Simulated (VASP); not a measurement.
# FeO (Wuestite): energy above the lowest point against volume scale, fitted and tested on a withheld row

System: FeO (Wuestite), 1 Fe and 1 O in the cell, space group R-3m. From the study “FeO (Wuestite): structure and properties in VASP”.

Method: r2SCAN, spin-polarised from a ferromagnetic start; plane waves and PAW (Fe, O) (VASP 6.6.1). Settings shared by all rows: PAW datasets (Fe, O), PAW release PBE 64, 9×9×9 k-mesh, ENCUT 520 eV, ISMEAR 0, SIGMA 0.05 eV, starting moments 3.678 0.285 μB. The run is spin-polarised, with a total moment of 4.00 μB a cell. The k-sampling is coarse for a metal, so the Fermi level, moments, pressures and the shape of the cell carry errors. A metal found without U or exact exchange in such a compound may be an artefact of the functional and of the small cell. Only a few collinear orders were tried, on the cell as listed. No search among competing phases was made, and a listed structure need not be the one stable at ambient conditions. All values are for a static lattice at zero temperature.

The table, with one value held back:

| volume scale | energy above the lowest point (meV/atom) |
| --- | --- |
| 0.94 | 26.39 |
| 0.96 | ? |
| 0.98 | 2.85 |
| 1 | 0.00 |
| 1.02 | 2.15 |
| 1.04 | 9.19 |
| 1.06 | 20.14 |

Q: Choose a law, fit it, and give the withheld energy above the lowest point (volume scale = 0.96).

**Law.** Energy against volume follows the Birch–Murnaghan form, which is a polynomial in the Eulerian strain: third order, a cubic in t = (V/1)^(−2/3) − 1. In symbols, E = c0 + c1 t + c2 t² + c3 t³, with energy above the lowest point in meV/atom.

**Fit.** Least squares on 6 rows gives c0 = -0.030041, c1 = 16.2132, c2 = 14419.4 and c3 = 2227.91.

| volume scale | t | computed | fit | computed − fit |
| --- | --- | --- | --- | --- |
| 0.94 | 0.042113 | 26.39 | 26.392 | -0.002 |
| 0.98 | 0.01356 | 2.85 | 2.847 | 0.003 |
| 1 | 0 | 0.00 | -0.030 | 0.030 |
| 1.02 | -0.013115 | 2.15 | 2.232 | -0.082 |
| 1.04 | -0.025808 | 9.19 | 9.118 | 0.072 |
| 1.06 | -0.038101 | 20.14 | 20.162 | -0.022 |

The slope vanishes at t = -5.62e-4, so the minimum lies at V = 1 × (1 + t)^(−3/2) = 1.001.

Shape and fractional positions are held, so this modulus can lie above that of a cell free to relax.

**Prediction.** At volume scale = 0.96, t = 0.027588, so the law predicts 11.439 meV/atom. The computed value is 11.42 meV/atom, 0.019 below the prediction. The row lies between fitted rows, so this is an interpolation. The miss is smaller than the rms residual of the fit, 0.047.

Measured cost of this study's runs, whether or not they are used above (VASP, SCF, r2SCAN, spin-polarised, FeO, 2 atoms, k-mesh 9×9×9, cutoff 520 eV): 7 runs, 25 to 56 s each, on 4 MPI ranks of Intel Xeon 6975P-C (Granite Rapids), shared host.

[Hosts, paths, dates, database ids (printed as entryN), source tags and the programs' standing remarks are cut or masked in the printed files.]

[A measured line is paired with the nearest computed mode of its activity, which favours agreement.]

[In band tables of VASP the shares of atoms and orbitals are scaled to a sum of 1 inside the atoms' spheres.]
